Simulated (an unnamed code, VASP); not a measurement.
## Cross-check of Al2O3 between VASP and the unnamed code

Aim: how closely do two programs agree when they are given the same cell, functional and k mesh? The cell is taken from a series of runs on this material, whose earlier steps may have relaxed, scaled, displaced or heated it; both programs get it as it stands.

Method: plane waves, with VASP 6.6.1 beside it; HSE06 with D3(BJ), in the unnamed code.

## Step 1: The starting structure

It takes space group R-3 (No. 148, trigonal). Conventional cell: a = 4.795 Å, b = 4.795 Å, c = 13.362 Å, α = 90.00°, β = 90.00°, γ = 120.00°. Nearest to Al lie 6 O at 1.91 Å. Al has 6 O at 1.91 Å nearest. Nearest to Al lie 6 O at 1.82 to 2.01 Å. Nearest to O lie 4 Al at 1.82 to 2.01 Å. Farther neighbours and most contacts between anions are not listed.

Coordinates:

```
Al O
1.0
     2.39765    1.38428    4.45416
    -2.39765    1.38428    4.45416
     0.00000   -2.76857    4.45416
Al O
4 6
Direct
  0.00000 0.00000 0.00000
  0.50000 0.50000 0.50000
  0.69362 0.69362 0.69362
  0.30638 0.30638 0.30638
  0.39629 0.10778 0.72109
  0.89222 0.27891 0.60371
  0.27891 0.60371 0.89222
  0.72109 0.39629 0.10778
  0.10778 0.72109 0.39629
  0.60371 0.89222 0.27891
```

## Step 2: VASP: single point, HSE06 with D3(BJ)

A single point takes one fixed geometry, so differences don't come from the geometry; what else differs is listed under the comparison.

Lines of VASP's logs that name or quote its potential files are left out.

The run reads the wave functions of an earlier VASP run, which isn't shown here.

File INCAR:

```
SYSTEM = Al2O3
PREC = Accurate
ENCUT = 520
EDIFF = 1E-06
NELM = 100
ISMEAR = 0
SIGMA = 0.01
LREAL = .FALSE.
ALGO = Normal
LHFCALC = .TRUE.
AEXX = 0.25
GGA = PE
HFSCREEN = 0.208
IVDW = 12
VDW_S6 = 1
VDW_S8 = 2.31
VDW_A1 = 0.383
VDW_A2 = 5.685
LASPH = .TRUE.
NBANDS = 34
PRECFOCK = Fast
LORBIT = 11
LWAVE = .FALSE.
LCHARG = .FALSE.
KPAR = 8
ISIF = 2
```

File POSCAR:

```
Al2O3
1.0
    2.3976501670      1.3842839693      4.4541599196
   -2.3976501670      1.3842839693      4.4541599196
    0.0000000000     -2.7685679386      4.4541599197
Al O
4 6
Direct
    0.0000000000      0.0000000000      0.0000000000
    0.5000000000      0.5000000000      0.5000000000
    0.6936178942      0.6936178942      0.6936178942
    0.3063821058      0.3063821058      0.3063821058
    0.3962899200      0.1077812259      0.7210914213
    0.8922187741      0.2789085787      0.6037100800
    0.2789085787      0.6037100800      0.8922187741
    0.7210914213      0.3962899200      0.1077812259
    0.1077812259      0.7210914213      0.3962899200
    0.6037100800      0.8922187741      0.2789085787
```

File KPOINTS:

```
Automatic mesh
0
Gamma
4 4 4
0 0 0
```

The projector-augmented-wave data sets are Al and O (PBE family, release 64).

Command:

```sh
mpirun -np 8 vasp_std
```

Numbers of over 12 decimals in the logs are rounded to 6 here.

What it wrote:

```text
[banner, memory and clock lines left out]
running    8 mpi-ranks, on    1 nodes
 distrk:  each k-point on    1 cores,    8 groups
 distr:  one band on    1 cores,    1 groups

 POSCAR found type information on POSCAR AlO
 POSCAR found :  2 types and      10 ions
|                                                                             |
|           W    W    AA    RRRRR   N    N  II  N    N   GGGG   !!!           |
|           W    W   A  A   R    R  NN   N  II  NN   N  G    G  !!!           |
|           W    W  A    A  R    R  N N  N  II  N N  N  G       !!!           |
|           W WW W  AAAAAA  RRRRR   N  N N  II  N  N N  G  GGG   !            |
|           WW  WW  A    A  R   R   N   NN  II  N   NN  G    G                |
|           W    W  A    A  R    R  N    N  II  N    N   GGGG   !!!           |
|                                                                             |
|     For optimal performance we recommend to set                             |
|       NCORE = 2 up to number-of-cores-per-socket                            |
|     NCORE specifies how many cores store one orbital (NPAR=cpu/NCORE).      |
|     This setting can greatly improve the performance of VASP for DFT.       |
|     The default, NCORE=1 might be grossly inefficient on modern             |
|     multi-core architectures or massively parallel machines. Do your        |
|     Unfortunately you need to use the default for GW and RPA                |
|     calculations (for HF NCORE is supported but not extensively tested      |
|     yet).                                                                   |
|                                                                             |

 LDA part: xc-table for (Slater+PW92), standard interpolation
 found WAVECAR, reading the header
 POSCAR, INCAR and KPOINTS ok, starting setup
 FFT: planning ... GRIDC
 FFT: planning ... GRID_SOFT
 FFT: planning ... GRID
 reading WAVECAR
 the WAVECAR file was read successfully
 initial charge from wavefunction
 entering main loop
       N       E                     dE             d eps       ncg     rms          rms(c)
DAV:   1    -0.895294974857E+02   -0.89529E+02   -0.20793E+00  1206   0.800E+00    0.142E+01
DAV:   2    -0.895451700298E+02   -0.15673E-01   -0.64987E-02  1166   0.144E+00    0.103E+01
DAV:   3    -0.895414394282E+02    0.37306E-02   -0.33242E-03  1208   0.322E-01    0.663E+00
DAV:   4    -0.895403192478E+02    0.11202E-02   -0.66574E-04  1206   0.140E-01    0.397E+00
DAV:   5    -0.895399406192E+02    0.37863E-03   -0.11212E-04  1208   0.713E-02    0.234E+00
DAV:   6    -0.895398099593E+02    0.13066E-03   -0.43012E-05  1184   0.486E-02    0.137E+00
DAV:   7    -0.895397682743E+02    0.41685E-04   -0.14440E-05  1168   0.275E-02    0.790E-01
DAV:   8    -0.895397548335E+02    0.13441E-04   -0.47256E-06  1152   0.149E-02    0.456E-01
DAV:   9    -0.895397507371E+02    0.40963E-05   -0.15556E-06   792   0.873E-03    0.267E-01
DAV:  10    -0.895397495937E+02    0.11435E-05   -0.84330E-07   684   0.671E-03    0.153E-01
DAV:  11    -0.895397494431E+02    0.15061E-06   -0.26333E-07   614   0.365E-03
   1 F= -.92044214E+02 E0= -.92044214E+02  d E =-.158649E-12
```

Hardware: 8 MPI ranks of Intel Xeon Platinum 8488C (Sapphire Rapids), shared host.

From OUTCAR (step 2):

```text
ion  position               nearest neighbor table
   1  0.000  0.000  0.000-   5 1.91  10 1.91   9 1.91   6 1.91   7 1.91   8 1.91   3 2.79   4 2.79
                             3 2.79   3 2.79   4 2.79   4 2.79
   2  0.500  0.500  0.500-   5 1.91  10 1.91   8 1.91   7 1.91   9 1.91   6 1.91   3 2.59   4 2.59
                             4 3.34   4 3.34   3 3.34   3 3.34   4 3.34   3 3.34
   3  0.694  0.694  0.694-   9 1.82   8 1.82   5 1.82   7 2.01  10 2.01   6 2.01   2 2.59   1 2.79
                             1 2.79   1 2.79   4 2.86   4 2.86   4 2.86   2 3.34   2 3.34   2 3.34
   4  0.306  0.306  0.306-   6 1.82   7 1.82  10 1.82   8 2.01   5 2.01   9 2.01   2 2.59   1 2.79
                             1 2.79   1 2.79   3 2.86   3 2.86   3 2.86   2 3.34   2 3.34   2 3.34
   5  0.396  0.108  0.721-   3 1.82   1 1.91   2 1.91   4 2.01
   6  0.892  0.279  0.604-   4 1.82   1 1.91   2 1.91   3 2.01
   7  0.279  0.604  0.892-   4 1.82   1 1.91   2 1.91   3 2.01
   8  0.721  0.396  0.108-   3 1.82   1 1.91   2 1.91   4 2.01
   9  0.108  0.721  0.396-   3 1.82   1 1.91   2 1.91   4 2.01
  10  0.604  0.892  0.279-   4 1.82   1 1.91   2 1.91   3 2.01

  LATTYP: Found a trigonal (rhomboedric) cell.
 ALAT       =     5.2444741415
 COS(alpha) =     0.5819793534

 Subroutine GETGRP returns: Found  6 space group operations
 (whereof  6 operations were pure point group operations)

The static configuration has the point symmetry S_6 .

 Found     14 irreducible k-points:

   k-points           NKPTS =     14   k-points in BZ     NKDIM =     64   number of bands    NBANDS=     34

   dimension x,y,z NGX =    40 NGY =   40 NGZ =   40
   dimension x,y,z NGXF=    80 NGYF=   80 NGZF=   80

   ENCUT  =  520.0 eV  38.22 Ry    6.18 a.u.   9.75  9.75  9.75*2*pi/ulx,y,z

   NELECT =      48.0000    total number of electrons

 k-points in reciprocal lattice and weights: Automatic mesh
   0.00000000  0.00000000  0.00000000       0.016
   0.25000000  0.00000000 -0.00000000       0.094
   0.50000000  0.00000000 -0.00000000       0.047
   0.25000000  0.25000000 -0.00000000       0.094
   0.50000000  0.25000000 -0.00000000       0.094
   0.50000000  0.00000000 -0.25000000       0.094
  -0.25000000  0.25000000  0.00000000       0.094
   0.50000000  0.50000000 -0.00000000       0.047
   0.25000000  0.25000000  0.25000000       0.031
[...]
-0.25000000  0.50000000  0.25000000       0.094
   0.50000000  0.50000000  0.50000000       0.016

  exchange ACFDT corr.  =         0.00000000  see jH, gK, PRB 81, 115126

 average (electrostatic) potential at core
       1 -68.2217       2 -68.3099       3 -68.2224       4 -68.2224       5 -61.5209
       6 -61.5209       7 -61.5209       8 -61.5209       9 -61.5209      10 -61.5209

 E-fermi :   4.2152

 k-point     1 :       0.0000    0.0000    0.0000
  band No.  band energies     occupation
    ...
     20       3.3580      2.00000
     21       3.3580      2.00000
     22       4.1587      2.00000
     23       4.1644      2.00000
     24       4.1644      2.00000
     25      12.1110      0.00000
     26      15.1264      0.00000
     27      17.1810      0.00000
     28      17.9761      0.00000
     29      17.9761      0.00000
    ...

 k-point     2 :       0.2500    0.0000   -0.0000
  band No.  band energies     occupation
    ...
     20       3.1272      2.00000
     21       3.2520      2.00000
     22       3.6726      2.00000
     23       4.0515      2.00000
     24       4.1275      2.00000
     25      13.3677      0.00000
     26      15.9578      0.00000
     27      16.2416      0.00000
     28      17.0137      0.00000
     29      17.3989      0.00000
    ...

 k-point     3 :       0.5000    0.0000   -0.0000
  band No.  band energies     occupation
    ...
     20       3.1360      2.00000
     21       3.1418      2.00000
     22       3.2428      2.00000
     23       3.9227      2.00000
     24       3.9346      2.00000
     25      15.3179      0.00000
     26      15.4674      0.00000
     27      15.6917      0.00000
     28      15.8779      0.00000
     29      17.8791      0.00000
    ...

 Edisp (eV)   -2.50446

  Total      -2.43157    -2.43157    -2.12302    -0.00000     0.00000     0.00000
  in kB     -43.92070   -43.92070   -38.34745    -0.00000     0.00000     0.00000
  external pressure =      -42.06 kB  Pullay stress =        0.00 kB

  energy-cutoff  :      520.00
  volume of cell :       88.70
      direct lattice vectors                 reciprocal lattice vectors
     2.397650167  1.384283969  4.454159920     0.208537512  0.120399189  0.074836409
    -2.397650167  1.384283969  4.454159920    -0.208537512  0.120399189  0.074836409
     0.000000000 -2.768567939  4.454159920     0.000000000 -0.240798377  0.074836409

 POSITION                                       TOTAL-FORCE (eV/Angst)
 -----------------------------------------------------------------------------------
      0.00000      0.00000      0.00000        -0.000000      0.000000     -0.000000
      0.00000      0.00000      6.68124        -0.000000      0.000000      0.000000
      0.00000      0.00000      9.26846        -0.000000      0.000000     -0.042433
      0.00000      0.00000      4.09402        -0.000000      0.000000      0.042433
      0.69174     -1.29861      5.45707        -0.012728      0.032545     -0.054733
      1.47050     -0.05024      7.90541        -0.034549      0.005249      0.054733
     -0.77876     -1.24837      7.90541         0.021820      0.027296      0.054733
      0.77876      1.24837      5.45707        -0.021820     -0.027296     -0.054733
     -1.47050      0.05024      5.45707         0.034549     -0.005249     -0.054733
     -0.69174      1.29861      7.90541         0.012728     -0.032545      0.054733
 -----------------------------------------------------------------------------------
    total drift:                               -0.000000      0.000000     -0.000017

  FREE ENERGIE OF THE ION-ELECTRON SYSTEM (eV)
  ---------------------------------------------------
  free  energy   TOTEN  =       -92.0442142097 eV

  energy  without entropy=      -92.0442142097  energy(sigma->0) =      -92.04421421

 total charge
# of ion       s       p       d       tot
------------------------------------------
    1        0.345   0.409   0.000   0.753
    2        0.333   0.390   0.000   0.724
    3        0.366   0.431   0.000   0.796
    4        0.366   0.431   0.000   0.796
    5        1.555   3.663   0.000   5.217
    6        1.555   3.663   0.000   5.217
    7        1.555   3.663   0.000   5.217
    8        1.555   3.663   0.000   5.217
    9        1.555   3.663   0.000   5.217
   10        1.555   3.663   0.000   5.217
--------------------------------------------------
tot         10.737  23.637   0.000  34.374

[... 3 further parts left out ...]
```

The run ends at a pressure of -4.21 GPa, with forces up to 0.065 eV/Å.

[end of part 1 of 2]

[Lines on the potential files, build, host, timing and source positions are cut from VASP's logs without a mark.]

[Logs are printed without paths, hosts, clocks, repeated set-up lines and the standing remarks that a program may print on its own settings, such as how far it seeks lower states.]

[Hosts, paths, dates, database ids (printed as entryN), source tags and the programs' standing remarks are cut or masked in the printed files.]

[VASP runs that did not converge can be left out without a line of their own.]
